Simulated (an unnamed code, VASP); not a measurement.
## Cu3Pd: VASP beside the unnamed code

One calculation is typed for both programs; each brings its own data sets. How far apart do they land? The cell is taken from a series of runs on this material, whose earlier steps may have relaxed, scaled, displaced or heated it; both programs get it as it stands.

Method: plane waves, with VASP 6.6.1 beside it; LDA, in the unnamed code.

## Step 1: Starting point

Symmetry: P4/mmm, No. 123, tetragonal system. The conventional cell has a = 3.614 Å, b = 3.614 Å, c = 3.604 Å, α = 90.00°, β = 90.00°, γ = 90.00°. Nearest to Cu lie 4 Pd at 2.55 Å and 8 Cu at 2.55 to 2.56 Å. Cu has 8 Cu at 2.55 Å and 4 Pd at 2.56 Å nearest. Nearest to Pd lie 12 Cu at 2.55 to 2.56 Å. Farther neighbours are not listed.

Structure file:

```cif
data_structure
_symmetry_space_group_name_H-M 'P 1'
_symmetry_Int_Tables_number 1
_cell_length_a 3.6139
_cell_length_b 3.6139
_cell_length_c 3.6038
_cell_angle_alpha 90.000
_cell_angle_beta 90.000
_cell_angle_gamma 90.000
_cell_volume 47.07
loop_
_atom_site_label
_atom_site_type_symbol
_atom_site_fract_x
_atom_site_fract_y
_atom_site_fract_z
_atom_site_occupancy
Cu1 Cu 0.00000 0.50000 0.50000 1
Cu2 Cu 0.50000 0.00000 0.50000 1
Cu3 Cu 0.50000 0.50000 0.00000 1
Pd4 Pd 0.00000 0.00000 0.00000 1
```

## Step 2: VASP: relaxation of cell and atoms, LDA

The relaxed volume is the usual yardstick between codes: in a stiff, nearly cubic crystal its relative difference is about their pressure difference at one cell divided by the bulk modulus.

Lines of VASP's logs that name or quote its potential files are left out.

INCAR reads:

```
SYSTEM = Cu3Pd
PREC = Accurate
ENCUT = 600
EDIFF = 1E-07
NELM = 120
ISMEAR = 0
SIGMA = 0.1
LREAL = .FALSE.
ALGO = Normal
GGA = PW92
NBANDS = 27
LASPH = .TRUE.
LORBIT = 11
LWAVE = .FALSE.
LCHARG = .FALSE.
ISIF = 3
IBRION = 2
NSW = 80
EDIFFG = -0.005
GGA_COMPAT = .FALSE.
NELMIN = 4
KPAR = 2
```

POSCAR reads:

```
Cu3Pd
1.0
    3.6139060000      0.0000000000      0.0000000000
    0.0000000000      3.6139060000      0.0000000000
    0.0000000000      0.0000000000      3.6038110000
Cu Pd
3 1
Direct
    0.0000000000      0.5000000000      0.5000000000
    0.5000000000      0.0000000000      0.5000000000
    0.5000000000      0.5000000000      0.0000000000
    0.0000000000      0.0000000000      0.0000000000
```

KPOINTS reads:

```
Automatic mesh
0
Gamma
10 10 10
0 0 0
```

PAW data sets: Cu and Pd (LDA family, release 64).

Command:

```console
$ mpirun -np 2 vasp_std
```

Numbers of over 12 decimals in the logs are rounded to 6 here.

Log:

```text
[banner, memory and clock lines left out]
running    2 mpi-ranks, on    1 nodes
 distrk:  each k-point on    1 cores,    2 groups
 distr:  one band on    1 cores,    1 groups

 POSCAR found type information on POSCAR CuPd
 POSCAR found :  2 types and       4 ions
|                                                                             |
|               ----> ADVICE to this user running VASP <----                  |
|                                                                             |
|     You enforced a specific xc type in the INCAR file but a different       |
|     [... a line on the potential file left out ...]
|     I HOPE YOU KNOW WHAT YOU ARE DOING!                                     |
|                                                                             |

 LDA part: xc-table for (Slater(with rela. corr.)+PW92), standard interpolation
 POSCAR, INCAR and KPOINTS ok, starting setup
 FFT: planning ... GRIDC
 FFT: planning ... GRID_SOFT
 FFT: planning ... GRID
 WAVECAR not read
 entering main loop
       N       E                     dE             d eps       ncg     rms          rms(c)
DAV:   1     0.355585562247E+03    0.35559E+03   -0.21196E+04  7196   0.295E+03
DAV:   2     0.100500445559E+02   -0.34554E+03   -0.33343E+03  6822   0.453E+02
DAV:   3    -0.234339720237E+02   -0.33484E+02   -0.31823E+02  7589   0.184E+02
DAV:   4    -0.244973768656E+02   -0.10634E+01   -0.10564E+01  9806   0.385E+01
DAV:   5    -0.245139882478E+02   -0.16611E-01   -0.16607E-01 10314   0.391E+00    0.188E+01
DAV:   6    -0.244025543779E+02    0.11143E+00   -0.43905E+01  7615   0.190E+02    0.129E+01
DAV:   7    -0.211326166426E+02    0.32699E+01   -0.21247E+01  8637   0.108E+02    0.335E+00
DAV:   8    -0.210235574089E+02    0.10906E+00   -0.89619E-01  9659   0.114E+01    0.199E+00
DAV:   9    -0.209959946673E+02    0.27563E-01   -0.11126E-01 10298   0.472E+00    0.547E-01
DAV:  10    -0.209930533272E+02    0.29413E-02   -0.20588E-02 10327   0.329E+00    0.281E-01
DAV:  11    -0.209923993980E+02    0.65393E-03   -0.28631E-03 10806   0.156E+00    0.149E-01
DAV:  12    -0.209921769716E+02    0.22243E-03   -0.12181E-03 10344   0.981E-01    0.433E-02
DAV:  13    -0.209921710032E+02    0.59683E-05   -0.18593E-04 10153   0.227E-01    0.213E-02
DAV:  14    -0.209921653510E+02    0.56523E-05   -0.13791E-05 11289   0.974E-02    0.733E-03
DAV:  15    -0.209921648418E+02    0.50920E-06   -0.62269E-06 10368   0.290E-02    0.210E-03
DAV:  16    -0.209921647987E+02    0.43034E-07   -0.41279E-07  6436   0.875E-03
   1 F= -.20992165E+02 E0= -.20989060E+02  d E =-.209922E+02
[... from here on, the cycles between the ionic steps are left out ...]
   2 F= -.20992002E+02 E0= -.20988848E+02  d E =0.162778E-03
   3 F= -.20992623E+02 E0= -.20989496E+02  d E =-.458162E-03
   4 F= -.20992623E+02 E0= -.20989496E+02  d E =-.457924E-03
   5 F= -.20992642E+02 E0= -.20989514E+02  d E =-.192208E-04
   6 F= -.20992656E+02 E0= -.20989528E+02  d E =-.335513E-04
   7 F= -.20992667E+02 E0= -.20989538E+02  d E =-.443146E-04
   8 F= -.20992639E+02 E0= -.20989516E+02  d E =0.283678E-04
 trial-energy change:    0.000028  1 .order    0.000022   -0.000022    0.000065
 step:   0.2637(harm=  0.3622)  dis= 0.00000  next Energy=   -20.992669 (dE=-0.191E-05)
 bond charge predicted
       N       E                     dE             d eps       ncg     rms          rms(c)
DAV:   1    -0.209933432727E+02   -0.70461E-03   -0.10652E-02  7421   0.210E+00    0.212E-01
DAV:   2    -0.209928820204E+02    0.46125E-03   -0.50143E-03  7352   0.193E+00    0.906E-02
DAV:   3    -0.209927178002E+02    0.16422E-03   -0.14440E-03  7670   0.123E+00    0.584E-02
DAV:   4    -0.209926784472E+02    0.39353E-04   -0.93857E-05 10282   0.294E-01    0.273E-02
DAV:   5    -0.209926685252E+02    0.99220E-05   -0.24138E-05 10885   0.173E-01    0.926E-03
DAV:   6    -0.209926674344E+02    0.10908E-05   -0.62766E-06 10949   0.128E-01    0.418E-03
DAV:   7    -0.209926671752E+02    0.25919E-06   -0.17658E-06 10304   0.261E-02    0.846E-04
DAV:   8    -0.209926671806E+02   -0.53606E-08   -0.75084E-08  3715   0.941E-03
   9 F= -.20992667E+02 E0= -.20989539E+02  d E =-.143387E-06
 curvature:  -0.22 expect dE=-0.601E-07 dE for cont linesearch -0.601E-07
 trial: gam= 0.00000 g(F)=  0.265E-61 g(S)=  0.269E-06 ort =-0.222E-05 (trialstep = 0.122E+01)
 search vector abs. value=  0.269E-06
 reached required accuracy - stopping structural energy minimisation
```

Parts of OUTCAR (step 2):

```text
ion  position               nearest neighbor table
   1  0.000  0.500  0.500-   3 2.55   4 2.55   3 2.55   4 2.55   4 2.55   4 2.55   3 2.55   3 2.55
                             2 2.56   2 2.56   2 2.56   2 2.56
   2  0.500  0.000  0.500-   3 2.55   4 2.55   3 2.55   4 2.55   3 2.55   3 2.55   4 2.55   4 2.55
                             1 2.56   1 2.56   1 2.56   1 2.56
   3  0.500  0.500  0.000-   1 2.55   2 2.55   1 2.55   2 2.55   2 2.55   2 2.55   1 2.55   1 2.55
                             4 2.56   4 2.56   4 2.56   4 2.56
   4  0.000  0.000  0.000-   1 2.55   2 2.55   1 2.55   2 2.55   1 2.55   1 2.55   2 2.55   2 2.55
                             3 2.56   3 2.56   3 2.56   3 2.56

  LATTYP: Found a simple tetragonal cell.
 ALAT       =     3.6139060000
 C/A-ratio  =     0.9972066235

 Subroutine GETGRP returns: Found 16 space group operations
 (whereof 16 operations were pure point group operations)

The static configuration has the point symmetry D_4h.

 Found    126 irreducible k-points:

   k-points           NKPTS =    126   k-points in BZ     NKDIM =    126   number of bands    NBANDS=     27

   dimension x,y,z NGX =    30 NGY =   30 NGZ =   30
   dimension x,y,z NGXF=    60 NGYF=   60 NGZF=   60

   ENCUT  =  600.0 eV  44.10 Ry    6.64 a.u.   7.22  7.22  7.20*2*pi/ulx,y,z

   NELECT =      43.0000    total number of electrons

 k-points in reciprocal lattice and weights: Automatic mesh
   0.00000000  0.00000000  0.00000000       0.001
   0.10000000  0.00000000  0.00000000       0.004
   0.20000000  0.00000000  0.00000000       0.004
   0.30000000  0.00000000  0.00000000       0.004
   0.40000000  0.00000000  0.00000000       0.004
   0.50000000  0.00000000  0.00000000       0.002
   0.10000000  0.10000000  0.00000000       0.004
   0.20000000  0.10000000  0.00000000       0.008
   0.30000000  0.10000000  0.00000000       0.008
[...]
0.50000000  0.40000000  0.50000000       0.004
   0.50000000  0.50000000  0.50000000       0.001

 average (electrostatic) potential at core
       1 -62.9764       2 -62.9764       3 -62.9761       4 -71.9699

 E-fermi :   8.6806

 k-point     1 :       0.0000    0.0000    0.0000
  band No.  band energies     occupation
    ...
     17       7.8347      2.00000
     18       7.8349      2.00000
     19       8.3009      2.00000
     20       8.3009      2.00000
     21       8.3016      2.00000
     22      10.7685      0.00000
     23      10.7713      0.00000
     24      10.7713      0.00000
     25      17.4311      0.00000
     26      17.5763      0.00000
    ...

 k-point     2 :       0.1000    0.0000    0.0000
  band No.  band energies     occupation
    ...
     17       7.7622      2.00000
     18       7.7931      2.00000
     19       8.0582      2.00000
     20       8.0590      2.00000
     21       8.2980      2.00000
     22      10.1566      0.00000
     23      11.1902      0.00000
     24      11.1928      0.00000
     25      17.4913      0.00000
     26      17.5437      0.00000
    ...

 k-point     3 :       0.2000    0.0000    0.0000
  band No.  band energies     occupation
    ...
     17       7.5360      2.00000
     18       7.6580      2.00000
     19       7.6586      2.00000
     20       7.6885      2.00000
     21       8.2905      2.00000
     22       8.9093      0.00122
     23      12.1411      0.00000
     24      12.1436      0.00000
     25      17.4484      0.00000
     26      17.5285      0.00000
    ...

  Total        0.0032298      0.0032298      0.0011978      0.0000000      0.0000000      0.0000000
  in kB        0.1095228      0.1095228      0.0406185      0.0000000      0.0000000      0.0000000
  external PRESSURE =       0.0865547 kB  Pullay stress =       0.0000000 kB

  energy-cutoff  :      600.00
  volume of cell :       47.25
      direct lattice vectors                 reciprocal lattice vectors
     3.615001559  0.000000000  0.000000000     0.276625054 -0.000000000  0.000000000
    -0.000000000  3.615001559  0.000000000     0.000000000  0.276625054  0.000000000
    -0.000000000 -0.000000000  3.615475981     0.000000000 -0.000000000  0.276588755

 POSITION                                       TOTAL-FORCE (eV/Angst)
 -----------------------------------------------------------------------------------
     -0.00000      1.80750      1.80774         0.000000      0.000000      0.000000
      1.80750     -0.00000      1.80774        -0.000000     -0.000000      0.000000
      1.80750      1.80750      0.00000         0.000000      0.000000      0.000000
     -0.00000     -0.00000      3.61548        -0.000000     -0.000000      0.000000
 -----------------------------------------------------------------------------------
    total drift:                                0.000000      0.000000     -0.000000

  FREE ENERGIE OF THE ION-ELECTRON SYSTEM (eV)
  ---------------------------------------------------
  free  energy   TOTEN  =       -20.9926671806 eV

  energy  without entropy=      -20.9864116566  energy(sigma->0) =      -20.98953942

 reached required accuracy - stopping structural energy minimisation

 total charge
# of ion       s       p       d       tot
------------------------------------------
    1        0.462   0.405   9.199  10.066
    2        0.462   0.405   9.199  10.066
    3        0.462   0.405   9.199  10.066
    4        0.541   0.582   8.600   9.724
--------------------------------------------------
tot          1.929   1.797  36.197  39.923

[... 3 further parts left out ...]
```

CONTCAR:

```
Cu3Pd
   1.00000000000000
     3.6150015593654503    0.0000000000000000    0.0000000000000000
    -0.0000000000000000    3.6150015593654503    0.0000000000000000
    -0.0000000000000000   -0.0000000000000000    3.6154759812267603
  Cu              Pd
     3     1
Direct
     0.0000000000000000    0.5000000000000000    0.5000000000000000
     0.5000000000000000    0.0000000000000000    0.5000000000000000
     0.5000000000000000    0.5000000000000000    0.0000000000000000
     0.0000000000000000    0.0000000000000000    1.0000000000000000
```

This run has no spin polarisation. Its electron count is odd, so without a moment it is a metal by construction.

(Part 1 of 2 ends here.)

[Lines on the potential files, build, host, timing and source positions are cut from VASP's logs without a mark.]

[Logs are printed without paths, hosts, clocks, repeated set-up lines and the standing remarks that a program may print on its own settings, such as how far it seeks lower states.]

[Hosts, paths, dates, database ids (printed as entryN), source tags and the programs' standing remarks are cut or masked in the printed files.]

[VASP runs that did not converge can be left out without a line of their own.]
